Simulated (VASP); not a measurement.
# MnIr (P4/mmm) in VASP: single point with r2SCAN+U

Aim: the single point of MnIr with r2SCAN+U.

All numbers are computed with VASP 6.6.1; they aren't measurements. Logs are shortened: lines on timing, memory, paths and dates and some standing lists are left out, and cuts for length are marked.

## (1) The cell of the first run

It takes space group P4/mmm (No. 123, tetragonal). The conventional cell has a = 2.751 Å, b = 2.751 Å, c = 3.676 Å, α = 90.00°, β = 90.00°, γ = 90.00°. Mn (site symmetry 4/mmm) has 8 Ir at 2.68 Å and 4 Mn at 2.75 Å within 3.5 Å. Ir (site symmetry 4/mmm) has 8 Mn at 2.68 Å and 4 Ir at 2.75 Å within 3.5 Å.

## (2) Single point, r2SCAN+U, collinear spin, ferromagnetic start

File POSCAR:

```
MnIr
1.0
    3.8900640000      0.0000000000      0.0000000000
    0.0000000000      3.8900640000      0.0000000000
    0.0000000000      0.0000000000      3.6761360000
Mn Ir
2 2
Direct
    0.0000000000      0.5000000000      0.5000000000
    0.5000000000      0.0000000000      0.5000000000
    0.0000000000      0.0000000000      0.0000000000
    0.5000000000      0.5000000000      0.0000000000
```

File INCAR.step1:

```
SYSTEM = MnIr
PREC = Accurate ; ENCUT = 520
ISMEAR = -1 ; SIGMA = 0.0105
LREAL = .FALSE. ; LASPH = .TRUE.
NELM = 150 ; ISPIN = 2
MAGMOM = 4.5 4.5 1 1 ; LMAXMIX = 4
LDAU = .TRUE. ; LDAUTYPE = 1
LDAUL = 2 -1 ; LDAUU = 7.79 0
LDAUJ = 0.51 0 ; NBANDS = 34
GGA = PE ; ALGO = Normal
EDIFF = 1E-4 ; LWAVE = .TRUE.
LCHARG = .FALSE.
```

File INCAR.step2:

```
SYSTEM = MnIr
PREC = Accurate ; ENCUT = 520
EDIFF = 1E-6 ; ISMEAR = -1
SIGMA = 0.0105 ; LREAL = .FALSE.
LASPH = .TRUE. ; NELM = 150
ALGO = Normal ; ISIF = 2
LWAVE = .FALSE. ; LCHARG = .TRUE.
ISPIN = 2 ; MAGMOM = 4.5 4.5 1 1
LORBIT = 11 ; LMAXMIX = 4
LDAU = .TRUE. ; LDAUTYPE = 1
LDAUL = 2 -1 ; LDAUU = 7.79 0
LDAUJ = 0.51 0 ; LDAUPRINT = 1
METAGGA = R2SCAN ; LMIXTAU = .TRUE.
LELF = .TRUE. ; LVHAR = .TRUE.
NBANDS = 34 ; ISTART = 1
```

File KPOINTS:

```
Automatic mesh
0
G
  6 6 6
  0 0 0
```

Potentials or basis: VASP PAW PBE potentials, release 64 (Mn_pv, Ir).

Run with:

```console
$ cat potpaw_PBE.64/Mn_pv/POTCAR potpaw_PBE.64/Ir/POTCAR > POTCAR
$ cp INCAR.step1 INCAR
$ mpirun -np 1 vasp_std > vasp.out
$ cp INCAR.step2 INCAR
$ mpirun -np 1 vasp_std > vasp.out
```

OUTCAR:

```text
SYSTEM = MnIr
   PREC = Accurate
   ENCUT = 520
   EDIFF = 1E-6
   ISMEAR = -1
   LREAL = .FALSE.
   LASPH = .TRUE.
   NELM = 150
   ISIF = 2
   ISPIN = 2
   LORBIT = 11
   METAGGA = R2SCAN
   ISTART = 1

 ion  position               nearest neighbor table
   1  0.000  0.500  0.500-   3 2.68   4 2.68   3 2.68   4 2.68   3 2.68   3 2.68   4 2.68   4 2.68
                             2 2.75   2 2.75   2 2.75   2 2.75
   2  0.500  0.000  0.500-   3 2.68   4 2.68   3 2.68   4 2.68   4 2.68   4 2.68   3 2.68   3 2.68
                             1 2.75   1 2.75   1 2.75   1 2.75
   3  0.000  0.000  0.000-   1 2.68   2 2.68   1 2.68   2 2.68   1 2.68   1 2.68   2 2.68   2 2.68
                             4 2.75   4 2.75   4 2.75   4 2.75
   4  0.500  0.500  0.000-   1 2.68   2 2.68   1 2.68   2 2.68   2 2.68   2 2.68   1 2.68   1 2.68
                             3 2.75   3 2.75   3 2.75   3 2.75
[... 7 lines left out ...]
 A1 = (   3.8900640000,   0.0000000000,   0.0000000000)
 A2 = (   0.0000000000,   3.8900640000,   0.0000000000)
 A3 = (   0.0000000000,   0.0000000000,   3.6761360000)

Analysis of symmetry for initial positions (statically):
=====================================================================
 Subroutine PRICEL returns following result:

  LATTYP: Found a simple tetragonal cell.
 ALAT       =     2.7506906336
 C/A-ratio  =     1.3364410941
[... 12 lines left out ...]
 Subroutine GETGRP returns: Found 16 space group operations
 (whereof 16 operations were pure point group operations)
 out of a pool of 16 trial point group operations.

The static configuration has the point symmetry D_4h.

Analysis of symmetry for dynamics (positions and initial velocities):
=====================================================================
 Subroutine PRICEL returns following result:

  LATTYP: Found a simple tetragonal cell.
 ALAT       =     2.7506906336
 C/A-ratio  =     1.3364410941
[... 12 lines left out ...]
 Subroutine GETGRP returns: Found 16 space group operations
 (whereof 16 operations were pure point group operations)
 out of a pool of 16 trial point group operations.

The dynamic configuration has the point symmetry D_4h.

Analysis of structural, dynamic, and magnetic symmetry:
=====================================================================
 Subroutine PRICEL returns following result:

  LATTYP: Found a simple tetragonal cell.
 ALAT       =     2.7506906336
 C/A-ratio  =     1.3364410941
[... 12 lines left out ...]
 Subroutine GETGRP returns: Found 16 space group operations
 (whereof 16 operations were pure point group operations)
 out of a pool of 16 trial point group operations.

The overall configuration has the point symmetry D_4h.

 Subroutine INISYM returns: Found 16 space group operations
 (whereof 16 operations are pure point group operations),
 and found     2 'primitive' translations

----------------------------------------------------------------------------------------

                                     Primitive cell

  volume of cell :      27.8147

  direct lattice vectors                    reciprocal lattice vectors
     1.945032000 -1.945032000  0.000000000     0.257065179 -0.257065179  0.000000000
     1.945032000  1.945032000  0.000000000     0.257065179  0.257065179  0.000000000
     0.000000000  0.000000000  3.676136000     0.000000000  0.000000000  0.272024756

  length of vectors
     2.750690634  2.750690634  3.676136000     0.363545063  0.363545063  0.272024756

  position of ions in fractional coordinates (direct lattice)
     0.500000000  0.500000000  0.500000000
     0.000000000  0.000000000  0.000000000

  ion indices of the primitive-cell ions
   primitive index   ion index
                 1           1
                 2           3

----------------------------------------------------------------------------------------

 KPOINTS: Automatic mesh

Automatic generation of k-mesh.
 Grid dimensions read from file:
 generate k-points for:    6    6    6

 Generating k-lattice:

  Cartesian coordinates                     Fractional coordinates (reciprocal lattice)
     0.042844197  0.000000000  0.000000000     0.166666667  0.000000000  0.000000000
     0.000000000  0.042844197  0.000000000     0.000000000  0.166666667  0.000000000
     0.000000000  0.000000000  0.045337459     0.000000000  0.000000000  0.166666667

  Length of vectors
     0.042844197  0.042844197  0.045337459

[... 87 lines left out ...]
   LRPA    =     F    only Hartree local field effects (RPA)
 spin polarized calculation
  energy-cutoff  :      520.00
  volume of cell :       55.63
 maximum number of plane-waves:      1526
 NGX is ok and might be reduce to    30
   NGX = 15   NGY = 15   NGZ = 13

atom =   1  type =  1  l = 2

 onsite density matrix

spin component  1

  0.9483 -0.0000  0.0000  0.0000  0.0000
 -0.0000  0.9311 -0.0000 -0.0000  0.0000
  0.0000 -0.0000  0.9549  0.0000 -0.0000
  0.0000 -0.0000  0.0000  0.9311 -0.0000
  0.0000  0.0000 -0.0000 -0.0000  0.9384

spin component  2

  0.0302  0.0000 -0.0000 -0.0000 -0.0000
  0.0000  0.0616  0.0000  0.0000 -0.0000
 -0.0000  0.0000  0.0286 -0.0000 -0.0000
 -0.0000  0.0000 -0.0000  0.0616  0.0000
 -0.0000 -0.0000 -0.0000  0.0000  0.0452

 occupancies and eigenvectors

  o =  0.0286  v =  0.0000  0.0000  0.0000  0.0000  0.0000 -0.0000  0.0000 -1.0000 -0.0000 -0.0000      0.0000  0.0000  0.0000  0.0000  0.0000  0.0000  0.0000  0.0000  0.0000  0.0000
  o =  0.0302  v =  0.0000  0.0000  0.0000  0.0000  0.0000  1.0000 -0.0000 -0.0000  0.0000  0.0000      0.0000  0.0000  0.0000  0.0000  0.0000  0.0000  0.0000  0.0000  0.0000  0.0000
  o =  0.0452  v =  0.0000  0.0000  0.0000  0.0000  0.0000  0.0000 -0.0000  0.0000  0.0000 -1.0000      0.0000  0.0000  0.0000  0.0000  0.0000  0.0000  0.0000  0.0000  0.0000  0.0000
  o =  0.0616  v =  0.0000  0.0000  0.0000  0.0000  0.0000 -0.0000 -0.0394 -0.0000  0.9992  0.0000      0.0000  0.0000  0.0000  0.0000  0.0000  0.0000  0.0000  0.0000  0.0000  0.0000
  o =  0.0616  v =  0.0000  0.0000  0.0000  0.0000  0.0000  0.0000  0.9992  0.0000  0.0394 -0.0000      0.0000  0.0000  0.0000  0.0000  0.0000  0.0000  0.0000  0.0000  0.0000  0.0000
  o =  0.9311  v =  0.0000 -0.9817 -0.0000 -0.1905  0.0000  0.0000  0.0000  0.0000  0.0000  0.0000      0.0000  0.0000  0.0000  0.0000  0.0000  0.0000  0.0000  0.0000  0.0000  0.0000
  o =  0.9311  v =  0.0000 -0.1905  0.0000  0.9817 -0.0000  0.0000  0.0000  0.0000  0.0000  0.0000      0.0000  0.0000  0.0000  0.0000  0.0000  0.0000  0.0000  0.0000  0.0000  0.0000
  o =  0.9384  v =  0.0000  0.0000 -0.0000  0.0000  1.0000  0.0000  0.0000  0.0000  0.0000  0.0000      0.0000  0.0000  0.0000  0.0000  0.0000  0.0000  0.0000  0.0000  0.0000  0.0000
  o =  0.9483  v =  1.0000  0.0000  0.0000  0.0000  0.0000  0.0000  0.0000  0.0000  0.0000  0.0000      0.0000  0.0000  0.0000  0.0000  0.0000  0.0000  0.0000  0.0000  0.0000  0.0000
  o =  0.9549  v =  0.0000  0.0000 -1.0000  0.0000 -0.0000  0.0000  0.0000  0.0000  0.0000  0.0000      0.0000  0.0000  0.0000  0.0000  0.0000  0.0000  0.0000  0.0000  0.0000  0.0000

atom =   2  type =  1  l = 2

 onsite density matrix

spin component  1

  0.9483 -0.0000 -0.0000 -0.0000  0.0000
 -0.0000  0.9311  0.0000  0.0000 -0.0000
 -0.0000  0.0000  0.9549  0.0000 -0.0000
 -0.0000  0.0000  0.0000  0.9311 -0.0000
  0.0000 -0.0000 -0.0000 -0.0000  0.9384

spin component  2

  0.0302  0.0000  0.0000 -0.0000 -0.0000
  0.0000  0.0616 -0.0000  0.0000  0.0000
  0.0000 -0.0000  0.0286 -0.0000 -0.0000
 -0.0000  0.0000 -0.0000  0.0616  0.0000
 -0.0000  0.0000 -0.0000  0.0000  0.0452

 occupancies and eigenvectors

  o =  0.0286  v =  0.0000  0.0000  0.0000  0.0000  0.0000  0.0000 -0.0000 -1.0000 -0.0000 -0.0000      0.0000  0.0000  0.0000  0.0000  0.0000  0.0000  0.0000  0.0000  0.0000  0.0000
  o =  0.0302  v =  0.0000  0.0000  0.0000  0.0000  0.0000  1.0000 -0.0000  0.0000  0.0000  0.0000      0.0000  0.0000  0.0000  0.0000  0.0000  0.0000  0.0000  0.0000  0.0000  0.0000
  o =  0.0452  v =  0.0000  0.0000  0.0000  0.0000  0.0000 -0.0000 -0.0000 -0.0000 -0.0000  1.0000      0.0000  0.0000  0.0000  0.0000  0.0000  0.0000  0.0000  0.0000  0.0000  0.0000
  o =  0.0616  v =  0.0000  0.0000  0.0000  0.0000  0.0000 -0.0000 -1.0000  0.0000  0.0064 -0.0000      0.0000  0.0000  0.0000  0.0000  0.0000  0.0000  0.0000  0.0000  0.0000  0.0000
  o =  0.0616  v =  0.0000  0.0000  0.0000  0.0000  0.0000  0.0000 -0.0064  0.0000 -1.0000 -0.0000      0.0000  0.0000  0.0000  0.0000  0.0000  0.0000  0.0000  0.0000  0.0000  0.0000
  o =  0.9311  v =  0.0000 -0.9974 -0.0000 -0.0716 -0.0000  0.0000  0.0000  0.0000  0.0000  0.0000      0.0000  0.0000  0.0000  0.0000  0.0000  0.0000  0.0000  0.0000  0.0000  0.0000
  o =  0.9311  v =  0.0000  0.0716  0.0000 -0.9974  0.0000  0.0000  0.0000  0.0000  0.0000  0.0000      0.0000  0.0000  0.0000  0.0000  0.0000  0.0000  0.0000  0.0000  0.0000  0.0000
  o =  0.9384  v =  0.0000 -0.0000  0.0000  0.0000  1.0000  0.0000  0.0000  0.0000  0.0000  0.0000      0.0000  0.0000  0.0000  0.0000  0.0000  0.0000  0.0000  0.0000  0.0000  0.0000
  o =  0.9483  v =  1.0000  0.0000  0.0000  0.0000  0.0000  0.0000  0.0000  0.0000  0.0000  0.0000      0.0000  0.0000  0.0000  0.0000  0.0000  0.0000  0.0000  0.0000  0.0000  0.0000
  o =  0.9549  v =  0.0000 -0.0000  1.0000  0.0000 -0.0000  0.0000  0.0000  0.0000  0.0000  0.0000      0.0000  0.0000  0.0000  0.0000  0.0000  0.0000  0.0000  0.0000  0.0000  0.0000

 number of electron      43.9999938 magnetization       9.1238155

 Free energy of the ion-electron system (eV)
  ---------------------------------------------------
  ext. energy  EPLUGINS =         0.00000000
  ---------------------------------------------------
  free energy    TOTEN  =      -129.77498528 eV

  energy without entropy =     -129.77351800  energy(sigma->0) =     -129.77425164

 E-fermi :   9.0784     XC(G=0): -14.3504

 val. band max:        9.0658054868   @ k =   0.3333   0.1667   0.5000
 cond. band min:       9.0795333899   @ k =   0.3333   0.1667   0.1667
 fundamental gap:      0.0137279032
 Fermi energy:         9.0783582711

 spin component 1

 k-point     1 :       0.0000    0.0000    0.0000
  band No.  band energies     occupation
      1     -43.6292      1.00000
      2     -43.6292      1.00000
      3     -43.5057      1.00000
      4     -43.5057      1.00000
      5     -43.4840      1.00000
      6     -43.4597      1.00000
[... 1769 lines left out ...]
     33      21.7862      0.00000
     34      21.7862      0.00000

 [... further k-points ...]

------------------------ aborting loop because EDIFF is reached ----------------------------------------

  FORCE on cell =-STRESS in cart. coord.  units (eV):
  Direction    XX          YY          ZZ          XY          YZ          ZX
  --------------------------------------------------------------------------------------
  -------------------------------------------------------------------------------------
  Total       10.1719713     10.1719713      8.6899551      0.0000000      0.0000000      0.0000000
  in kB      292.9615632    292.9615632    250.2782159      0.0000000      0.0000000      0.0000000
  external PRESSURE =     278.7337808 kB  Pullay stress =       0.0000000 kB

 VOLUME and BASIS-vectors are now :
 -----------------------------------------------------------------------------
  energy-cutoff  :      520.00
  volume of cell :       55.63
      direct lattice vectors                 reciprocal lattice vectors
     3.890064000  0.000000000  0.000000000     0.257065179  0.000000000  0.000000000
     0.000000000  3.890064000  0.000000000     0.000000000  0.257065179  0.000000000
     0.000000000  0.000000000  3.676136000     0.000000000  0.000000000  0.272024756

 POSITION                                       TOTAL-FORCE (eV/Angst)
 -----------------------------------------------------------------------------------
      0.00000      1.94503      1.83807        -0.000000      0.000000     -0.000000
      1.94503      0.00000      1.83807         0.000000      0.000000     -0.000000
      0.00000      0.00000      0.00000        -0.000000      0.000000     -0.000000
      1.94503      1.94503      0.00000        -0.000000     -0.000000      0.000000
 -----------------------------------------------------------------------------------
    total drift:                                0.000000      0.000000     -0.000000

  FREE ENERGIE OF THE ION-ELECTRON SYSTEM (eV)
  ---------------------------------------------------
  free  energy   TOTEN  =      -129.7749852783 eV

  energy  without entropy=     -129.7735179995  energy(sigma->0) =     -129.77425164

 total charge

# of ion       s       p       d       tot
------------------------------------------
    1        0.370   6.320   4.910  11.600
    2        0.370   6.320   4.910  11.600
    3        0.722   0.573   7.249   8.544
    4        0.722   0.573   7.249   8.544
--------------------------------------------------
tot          2.186  13.785  24.317  40.288

 magnetization (x)

# of ion       s       p       d       tot
------------------------------------------
    1        0.032   0.053   4.466   4.551
    2        0.032   0.053   4.466   4.551
    3       -0.058  -0.011  -0.063  -0.133
    4       -0.058  -0.011  -0.063  -0.133
--------------------------------------------------
tot         -0.053   0.084   8.805   8.837
```

Run time: 5.3 min. Hardware: 1 thread of AMD EPYC 9R45 (Zen 5), shared host; peak memory 0.24 GiB.

Results:

| Item | Value |
| --- | --- |
| Free energy | -129.7750 eV |
| Pressure | 27.9 GPa |
| Net moment | 9.12 μB per cell |
| Site moments | Mn +4.55; Ir -0.13 μB |
| Valence electrons inside the program's atomic spheres | Mn 11.60; Ir 8.54 |

Stress tensor (GPa, compression positive):
```
29.30  0.00  0.00
 0.00 29.30  0.00
 0.00  0.00 25.03
```

Levels at points of the mesh, in eV from the Fermi level:
Spin up:
```tsv
k point	band 24	band 25	band 26	band 27	band 28	band 29
(0.00, 0.00, 0.00)	0.25	0.25	1.04	1.36	1.36	2.47
(0.50, 0.00, 0.00)	-2.17	-1.37	-1.37	-0.48	-0.48	7.09
(0.50, 0.50, 0.00)	-1.56	-1.33	-1.33	-0.13	-0.13	3.70
(0.00, 0.00, 0.50)	-0.88	-0.88	-0.41	0.92	2.48	6.88
(0.50, 0.00, 0.50)	-2.05	-1.21	-1.21	0.52	0.52	1.86
(0.50, 0.50, 0.50)	-0.54	-0.31	-0.31	0.16	0.16	0.28
```
Spin down:
```tsv
k point	band 16	band 17	band 18	band 19	band 20	band 21
(0.00, 0.00, 0.00)	0.55	2.04	2.04	2.69	3.25	4.07
(0.50, 0.00, 0.00)	-2.64	-1.65	-1.65	4.41	4.41	4.44
(0.50, 0.50, 0.00)	-1.61	-0.27	-0.27	2.56	2.56	3.37
(0.00, 0.00, 0.50)	-0.28	0.53	0.63	1.67	1.67	2.70
(0.50, 0.00, 0.50)	-2.10	-1.04	-1.04	0.07	0.07	4.90
(0.50, 0.50, 0.50)	-0.94	-0.42	-0.42	-0.08	-0.08	3.70
```

Eigenvalues of the final occupation matrices:
```csv
site,spin,trace,eigenvalues
site 1 d,1,4.70,0.93 0.93 0.94 0.95 0.95
site 1 d,2,0.23,0.03 0.03 0.05 0.06 0.06
site 2 d,1,4.70,0.93 0.93 0.94 0.95 0.95
site 2 d,2,0.23,0.03 0.03 0.05 0.06 0.06
```

Caveat: the cell stands under pressure; the PAW data sets were made with another functional, which shifts forces and pressure a little; spin-orbit coupling is left out, which moves the levels of the heavy elements; the U is typed as a test and isn't derived for this compound. The state reached can hang on the start; a lower one may exist.
